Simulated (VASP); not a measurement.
# Lattice of YNiC2 across functionals and dispersion corrections, part 3 of 8

Aim: relax YNiC2 at several levels and hold each cell against experiment. The start is a computed cell from the Materials Project.

VASP 6.6.1, plane waves and PAW; the level of theory is named at each step.

Still holding for the runs below: A U on the itinerant d states of such a compound is hard to justify; it moves the bands at the Fermi level.

So far. Step 2 (Magnetic order: ferromagnetic): The moments fall under 0.1 μB, and the mesh shows no gap. Step 3 (Magnetic order: antiferromagnetic, q = (0, 0, 1/2)): The energy lies -0.0 meV an atom from the first pattern, a difference of sampling, since both runs hold the same state. The moments fall under 0.1 μB, and the mesh shows no gap.

## Step 4: Magnetic order: antiferromagnetic, q = (1/2, 1/2, 1/2)

Level of this step: LDA, DFT+U (Ni d 4 eV), spin-polarised from an antiferromagnetic start; plane waves and PAW (Y_sv, Ni, C) (VASP).

Next, a pattern with opposite moments, which needs a doubled cell; q is given in the reciprocal vectors of the primitive cell.

INCAR

```
SYSTEM = YNiC2
PREC = Accurate
ENCUT = 520
EDIFF = 1E-06
NELM = 100
ISMEAR = -1
SIGMA = 0.05
LREAL = .FALSE.
ALGO = Normal
GGA = CA
NBANDS = 41
ISPIN = 2
MAGMOM = 0 0 1 -1 0 0 0 0
LDAU = .TRUE.
LDAUTYPE = 2
LDAUL = -1 2 -1
LDAUU = 0 4 0
LDAUJ = 0 0 0
LDAUPRINT = 1
LASPH = .TRUE.
LMAXMIX = 4
LORBIT = 11
LWAVE = .FALSE.
LCHARG = .FALSE.
KPAR = 8
ISIF = 2
```

POSCAR

```
YNiC2
1.0
    7.2210355200      0.0000000000      0.0000000000
    3.6105177600      2.2427958100      2.9912346600
    3.6105177600     -2.2427958100      2.9912346600
Y Ni C
2 2 4
Direct
    0.9968635300      0.0031364700      0.0031364700
    0.4968635300      0.0031364700      0.0031364700
    0.6365679100      0.6134320900      0.6134320900
    0.1365679100      0.6134320900      0.6134320900
    0.9467842800      0.4558403800      0.1505910600
    0.4467842800      0.4558403800      0.1505910600
    0.9467842800      0.1505910600      0.4558403800
    0.4467842800      0.1505910600      0.4558403800
```

KPOINTS

```
Automatic mesh
0
Gamma
6 6 6
0 0 0
```

The projector-augmented-wave data sets are Y_sv, Ni and C (PBE family, release 64).

Run with:

```sh
> mpirun -np 8 vasp_std
```

Log:

```text
[banner, memory and clock lines left out]
running    8 mpi-ranks, on    1 nodes
 distrk:  each k-point on    1 cores,    8 groups
 distr:  one band on    1 cores,    1 groups

 POSCAR found type information on POSCAR Y NiC
 POSCAR found :  3 types and       8 ions
 [... a notice as in an earlier step ...]

 [... a notice as in an earlier step ...]

 LDA part: xc-table for (Slater(with rela. corr.)+CA(PZ))
 , standard interpolation
 POSCAR, INCAR and KPOINTS ok, starting setup
 FFT: planning ... GRIDC
 FFT: planning ... GRID_SOFT
 FFT: planning ... GRID
 WAVECAR not read
 entering main loop
       N       E                     dE             d eps       ncg     rms          rms(c)
DAV:   1     0.466025389233E+03    0.46603E+03   -0.26985E+04  7544   0.159E+03
DAV:   2    -0.166475029248E+02   -0.48267E+03   -0.45639E+03  7838   0.400E+02
DAV:   3    -0.723970916041E+02   -0.55750E+02   -0.53736E+02  9819   0.134E+02
DAV:   4    -0.760556983319E+02   -0.36586E+01   -0.36156E+01 10789   0.299E+01
DAV:   5    -0.762475122992E+02   -0.19181E+00   -0.19157E+00 11303   0.628E+00    0.501E+01
DAV:   6    -0.785923446188E+02   -0.23448E+01   -0.10986E+02  9738   0.136E+02    0.431E+01
DAV:   7    -0.658691068120E+02    0.12723E+02   -0.50629E+01 10264   0.110E+02    0.278E+01
DAV:   8    -0.666786722965E+02   -0.80957E+00   -0.10704E+01 11869   0.152E+01    0.219E+01
DAV:   9    -0.665811017976E+02    0.97570E-01   -0.43534E+00 10266   0.288E+01    0.767E+00
DAV:  10    -0.663328467394E+02    0.24826E+00   -0.10946E+00  9396   0.172E+01    0.237E+00
DAV:  11    -0.663412568316E+02   -0.84101E-02   -0.82486E-02 11309   0.162E+00    0.148E+00
DAV:  12    -0.663422515119E+02   -0.99468E-03   -0.77564E-03 10573   0.111E+00    0.595E-01
DAV:  13    -0.663416004884E+02    0.65102E-03   -0.19371E-03 11454   0.573E-01    0.287E-01
DAV:  14    -0.663415977963E+02    0.26921E-05   -0.20789E-04 11366   0.114E-01    0.186E-01
DAV:  15    -0.663415682364E+02    0.29560E-04   -0.38019E-05 11390   0.735E-02    0.838E-02
DAV:  16    -0.663415557128E+02    0.12524E-04   -0.60745E-05  9926   0.106E-01    0.132E-02
DAV:  17    -0.663415570158E+02   -0.13030E-05   -0.14092E-05  8200   0.211E-02    0.639E-03
DAV:  18    -0.663415569682E+02    0.47648E-07   -0.40796E-07  5830   0.641E-03
   1 F= -.66341557E+02 E0= -.66332763E+02  d E =-.175882E-01  mag=     0.0000
```

Elapsed: 1.7 min, on 8 MPI ranks of AMD EPYC 7R43, shared host; peak memory 3.5 GiB; 14 min of CPU time.

OUTCAR, selected parts (step 4):

```text
  LATTYP: Found a body centered orthorhombic cell.
 ALAT       =     4.4855916200
 B/A-ratio  =     1.3337079759
 C/A-ratio  =     1.6098290107

The static configuration has the point symmetry C_2v.

 Found     46 irreducible k-points:

   k-points           NKPTS =     46   k-points in BZ     NKDIM =     46   number of bands    NBANDS=     41

   dimension x,y,z NGX =    54 NGY =   40 NGZ =   40
   dimension x,y,z NGXF=   108 NGYF=   80 NGZF=   80

   ENCUT  =  520.0 eV  38.22 Ry    6.18 a.u.  13.43  9.66  9.66*2*pi/ulx,y,z

   NELECT =      58.0000    total number of electrons

atom =   3  type =  2  l = 2

 onsite density matrix

spin component  1

  0.8784  0.0000 -0.0000  0.0000  0.0000
  0.0000  0.7645 -0.0000 -0.0000  0.0000
 -0.0000 -0.0000  0.8915 -0.0000  0.0168
  0.0000 -0.0000 -0.0000  0.9287  0.0000
  0.0000  0.0000  0.0168  0.0000  0.8865

spin component  2

  0.8784  0.0000 -0.0000  0.0000  0.0000
  0.0000  0.7645 -0.0000 -0.0000  0.0000
 -0.0000 -0.0000  0.8915 -0.0000  0.0168
  0.0000 -0.0000 -0.0000  0.9288  0.0000
  0.0000  0.0000  0.0168  0.0000  0.8865

 occupancies and eigenvectors

  o =  0.7645  v =  0.0000  1.0000 -0.0000 -0.0000 -0.0000  0.0000  0.0000  0.0000  0.0000  0.0000      0.0000  0.0000  0.0000  0.0000  0.0000  0.0000  0.0000  0.0000  0.0000  0.0000
  o =  0.7645  v =  0.0000  0.0000  0.0000  0.0000  0.0000  0.0000  1.0000  0.0000  0.0000 -0.0000      0.0000  0.0000  0.0000  0.0000  0.0000  0.0000  0.0000  0.0000  0.0000  0.0000
  o =  0.8720  v =  0.0000 -0.0000  0.6528  0.0000 -0.7575  0.0000  0.0000  0.0000  0.0000  0.0000      0.0000  0.0000  0.0000  0.0000  0.0000  0.0000  0.0000  0.0000  0.0000  0.0000
  o =  0.8720  v =  0.0000  0.0000  0.0000  0.0000  0.0000  0.0000 -0.0000  0.6527 -0.0000 -0.7576      0.0000  0.0000  0.0000  0.0000  0.0000  0.0000  0.0000  0.0000  0.0000  0.0000
  o =  0.8784  v =  1.0000  0.0000  0.0000  0.0000  0.0000  0.0000  0.0000  0.0000  0.0000  0.0000      0.0000  0.0000  0.0000  0.0000  0.0000  0.0000  0.0000  0.0000  0.0000  0.0000
  o =  0.8784  v =  0.0000  0.0000  0.0000  0.0000  0.0000  1.0000  0.0000  0.0000  0.0000  0.0000      0.0000  0.0000  0.0000  0.0000  0.0000  0.0000  0.0000  0.0000  0.0000  0.0000
  o =  0.9059  v =  0.0000  0.0000  0.7575 -0.0000  0.6528  0.0000  0.0000  0.0000  0.0000  0.0000      0.0000  0.0000  0.0000  0.0000  0.0000  0.0000  0.0000  0.0000  0.0000  0.0000
  o =  0.9059  v =  0.0000  0.0000  0.0000  0.0000  0.0000  0.0000 -0.0000  0.7576 -0.0000  0.6527      0.0000  0.0000  0.0000  0.0000  0.0000  0.0000  0.0000  0.0000  0.0000  0.0000
  o =  0.9287  v =  0.0000 -0.0000 -0.0000 -1.0000 -0.0000  0.0000  0.0000  0.0000  0.0000  0.0000      0.0000  0.0000  0.0000  0.0000  0.0000  0.0000  0.0000  0.0000  0.0000  0.0000
  o =  0.9288  v =  0.0000  0.0000  0.0000  0.0000  0.0000  0.0000  0.0000 -0.0000 -1.0000 -0.0000      0.0000  0.0000  0.0000  0.0000  0.0000  0.0000  0.0000  0.0000  0.0000  0.0000

atom =   4  type =  2  l = 2

 onsite density matrix

spin component  1

  0.8784  0.0000 -0.0000 -0.0000  0.0000
  0.0000  0.7645  0.0000 -0.0000  0.0000
 -0.0000  0.0000  0.8915 -0.0000  0.0168
 -0.0000 -0.0000 -0.0000  0.9288  0.0000
  0.0000  0.0000  0.0168  0.0000  0.8865

spin component  2

  0.8784  0.0000 -0.0000 -0.0000  0.0000
  0.0000  0.7645  0.0000 -0.0000  0.0000
 -0.0000  0.0000  0.8915 -0.0000  0.0168
 -0.0000 -0.0000 -0.0000  0.9287  0.0000
  0.0000  0.0000  0.0168  0.0000  0.8865

 occupancies and eigenvectors

  o =  0.7645  v =  0.0000  0.0000  0.0000  0.0000  0.0000  0.0000 -1.0000 -0.0000  0.0000  0.0000      0.0000  0.0000  0.0000  0.0000  0.0000  0.0000  0.0000  0.0000  0.0000  0.0000
  o =  0.7645  v =  0.0000 -1.0000  0.0000 -0.0000 -0.0000  0.0000  0.0000  0.0000  0.0000  0.0000      0.0000  0.0000  0.0000  0.0000  0.0000  0.0000  0.0000  0.0000  0.0000  0.0000
  o =  0.8720  v =  0.0000  0.0000  0.0000  0.0000  0.0000  0.0000  0.0000 -0.6528 -0.0000  0.7575      0.0000  0.0000  0.0000  0.0000  0.0000  0.0000  0.0000  0.0000  0.0000  0.0000
  o =  0.8720  v =  0.0000 -0.0000 -0.6527  0.0000  0.7576  0.0000  0.0000  0.0000  0.0000  0.0000      0.0000  0.0000  0.0000  0.0000  0.0000  0.0000  0.0000  0.0000  0.0000  0.0000
  o =  0.8784  v =  0.0000  0.0000  0.0000  0.0000  0.0000  1.0000  0.0000  0.0000  0.0000  0.0000      0.0000  0.0000  0.0000  0.0000  0.0000  0.0000  0.0000  0.0000  0.0000  0.0000
  o =  0.8784  v =  1.0000  0.0000  0.0000  0.0000  0.0000  0.0000  0.0000  0.0000  0.0000  0.0000      0.0000  0.0000  0.0000  0.0000  0.0000  0.0000  0.0000  0.0000  0.0000  0.0000
  o =  0.9059  v =  0.0000  0.0000  0.0000  0.0000  0.0000  0.0000 -0.0000  0.7575  0.0000  0.6528      0.0000  0.0000  0.0000  0.0000  0.0000  0.0000  0.0000  0.0000  0.0000  0.0000
  o =  0.9059  v =  0.0000  0.0000  0.7576 -0.0000  0.6527  0.0000  0.0000  0.0000  0.0000  0.0000      0.0000  0.0000  0.0000  0.0000  0.0000  0.0000  0.0000  0.0000  0.0000  0.0000
  o =  0.9287  v =  0.0000  0.0000  0.0000  0.0000  0.0000  0.0000  0.0000 -0.0000  1.0000 -0.0000      0.0000  0.0000  0.0000  0.0000  0.0000  0.0000  0.0000  0.0000  0.0000  0.0000
  o =  0.9288  v =  0.0000 -0.0000  0.0000  1.0000  0.0000  0.0000  0.0000  0.0000  0.0000  0.0000      0.0000  0.0000  0.0000  0.0000  0.0000  0.0000  0.0000  0.0000  0.0000  0.0000

 E-fermi :   6.4296

 spin component 1
 k-point     1 :       0.0000    0.0000    0.0000
  band No.  band energies     occupation
    ...
     25       4.3183      1.00000
     26       4.4376      1.00000
     27       4.5243      1.00000
     28       5.0064      1.00000
     29       5.9112      0.99997
     30       6.7798      0.00091
     31       6.9952      0.00001
     32       8.3326      0.00000
     33       8.3996      0.00000
     34      10.0018      0.00000
    ...

 k-point     2 :       0.1667   -0.0000   -0.0000
  band No.  band energies     occupation
    ...
     25       4.0965      1.00000
     26       4.3348      1.00000
     27       4.4937      1.00000
     28       4.8752      1.00000
     29       6.1402      0.99694
     30       6.9058      0.00007
     31       6.9366      0.00004
     32       7.9905      0.00000
     33       8.2874      0.00000
     34       9.6263      0.00000
    ...

 k-point     3 :       0.3333    0.0000    0.0000
  band No.  band energies     occupation
    ...
     24       3.7439      1.00000
     25       3.8105      1.00000
     26       3.8819      1.00000
     27       4.3829      1.00000
     28       4.4489      1.00000
     29       6.7587      0.00138
     30       6.9259      0.00005
     31       7.3438      0.00000
     32       7.4052      0.00000
     33       8.5601      0.00000
    ...

 k-point     4 :       0.5000   -0.0000   -0.0000
  band No.  band energies     occupation
    ...
     24       3.3884      1.00000
     25       3.8193      1.00000
     26       3.8193      1.00000
     27       4.2289      1.00000
     28       4.2290      1.00000
     29       6.8659      0.00016
     30       6.8659      0.00016
     31       7.7793      0.00000
     32       7.7793      0.00000
     33       9.0936      0.00000
    ...

  Total       -5.2529205     -6.4346343     -7.1211798      0.0000000      0.0000000      0.0000000
  in kB      -86.8643770   -106.4056655   -117.7586555      0.0000000      0.0000000      0.0000000
  external PRESSURE =    -103.6762327 kB  Pullay stress =       0.0000000 kB

  energy-cutoff  :      520.00
  volume of cell :       96.89
      direct lattice vectors                 reciprocal lattice vectors
     7.221035520  0.000000000  0.000000000     0.138484293  0.000000000 -0.167155057
     3.610517760  2.242795810  2.991234660     0.000000000  0.222936033  0.167155057
     3.610517760 -2.242795810  2.991234660     0.000000000 -0.222936033  0.167155057

 POSITION                                       TOTAL-FORCE (eV/Angst)
 -----------------------------------------------------------------------------------
      7.22104      0.00000      0.01876        -0.000000      0.000000     -0.003075
      3.61052      0.00000      0.01876        -0.000000      0.000000     -0.003075
      9.02629      0.00000      3.66984        -0.000000      0.000000     -0.117209
      5.41578      0.00000      3.66984        -0.000000      0.000000     -0.117209
      9.02629      0.68461      1.81398         0.000000     -0.109680      0.060142
      5.41578      0.68461      1.81398         0.000000     -0.109680      0.060142
      9.02629     -0.68461      1.81398         0.000000      0.109680      0.060142
      5.41578     -0.68461      1.81398         0.000000      0.109680      0.060142
 -----------------------------------------------------------------------------------
    total drift:                               -0.000089      0.000000      0.000327

  FREE ENERGIE OF THE ION-ELECTRON SYSTEM (eV)
  ---------------------------------------------------
  free  energy   TOTEN  =       -66.3415569682 eV

  energy  without entropy=      -66.3239688065  energy(sigma->0) =      -66.33276289

 total charge
# of ion       s       p       d       f       tot
--------------------------------------------------
    1        2.173   6.414   1.039   0.068   9.694
    2        2.173   6.414   1.039   0.068   9.694
    3        0.519   0.708   8.660   0.000   9.886
    4        0.519   0.708   8.660   0.000   9.886
    5        0.854   1.588   0.000   0.000   2.442
    6        0.854   1.588   0.000   0.000   2.442
    7        0.854   1.588   0.000   0.000   2.442
    8        0.854   1.588   0.000   0.000   2.442
--------------------------------------------------
tot          8.797  20.596  19.399   0.135  48.927

 magnetization (x)
# of ion       s       p       d       f       tot
--------------------------------------------------
    1        0.000   0.000   0.000   0.000   0.000
    2        0.000   0.000   0.000   0.000   0.000
    3        0.000   0.000  -0.000   0.000  -0.000
    4       -0.000  -0.000   0.000   0.000   0.000
    5        0.000   0.000   0.000   0.000   0.000
    6       -0.000  -0.000   0.000   0.000  -0.000
    7        0.000   0.000   0.000   0.000   0.000
    8       -0.000  -0.000   0.000   0.000  -0.000
--------------------------------------------------
tot          0.000   0.000   0.000   0.000   0.000

[... 1 part as in an earlier step ...]

[... 6 further parts left out ...]
```

This step gave:

```
irreducible k-points    : 46
symmetry operations     : 4
free energy (TOTEN)     : -66.3416 eV
energy at zero smearing : -66.3328 eV
Fermi energy            : 6.430 eV
pressure                : -10.37 GPa
```

Force by atom:

| atom | x (eV/Å) | y (eV/Å) | z (eV/Å) | size |
| --- | --- | --- | --- | --- |
| Y1 | 0.000 | 0.000 | -0.003 | 0.003 |
| Y2 | 0.000 | 0.000 | -0.003 | 0.003 |
| Ni3 | 0.000 | 0.000 | -0.117 | 0.117 |
| Ni4 | 0.000 | 0.000 | -0.117 | 0.117 |
| C5 | 0.000 | -0.110 | 0.060 | 0.125 |
| C6 | 0.000 | -0.110 | 0.060 | 0.125 |
| C7 | 0.000 | 0.110 | 0.060 | 0.125 |
| C8 | 0.000 | 0.110 | 0.060 | 0.125 |

The energy lies -1.2 meV an atom from the first pattern, a difference of sampling, since both runs hold the same state. The moments fall under 0.1 μB, and the mesh shows no gap.

[end of part 3 of 8]

[Lines on the potential files, build, host, timing and source positions are cut from VASP's logs without a mark.]

[Logs are printed without paths, hosts, clocks, repeated set-up lines and the standing remarks that a program may print on its own settings, such as how far it seeks lower states.]

[Hosts, paths, dates, database ids (printed as entryN), source tags and the programs' standing remarks are cut or masked in the printed files.]

[A measured line is paired with the nearest computed mode of its activity, which favours agreement.]

[In band tables of VASP the shares of atoms and orbitals are scaled to a sum of 1 inside the atoms' spheres.]
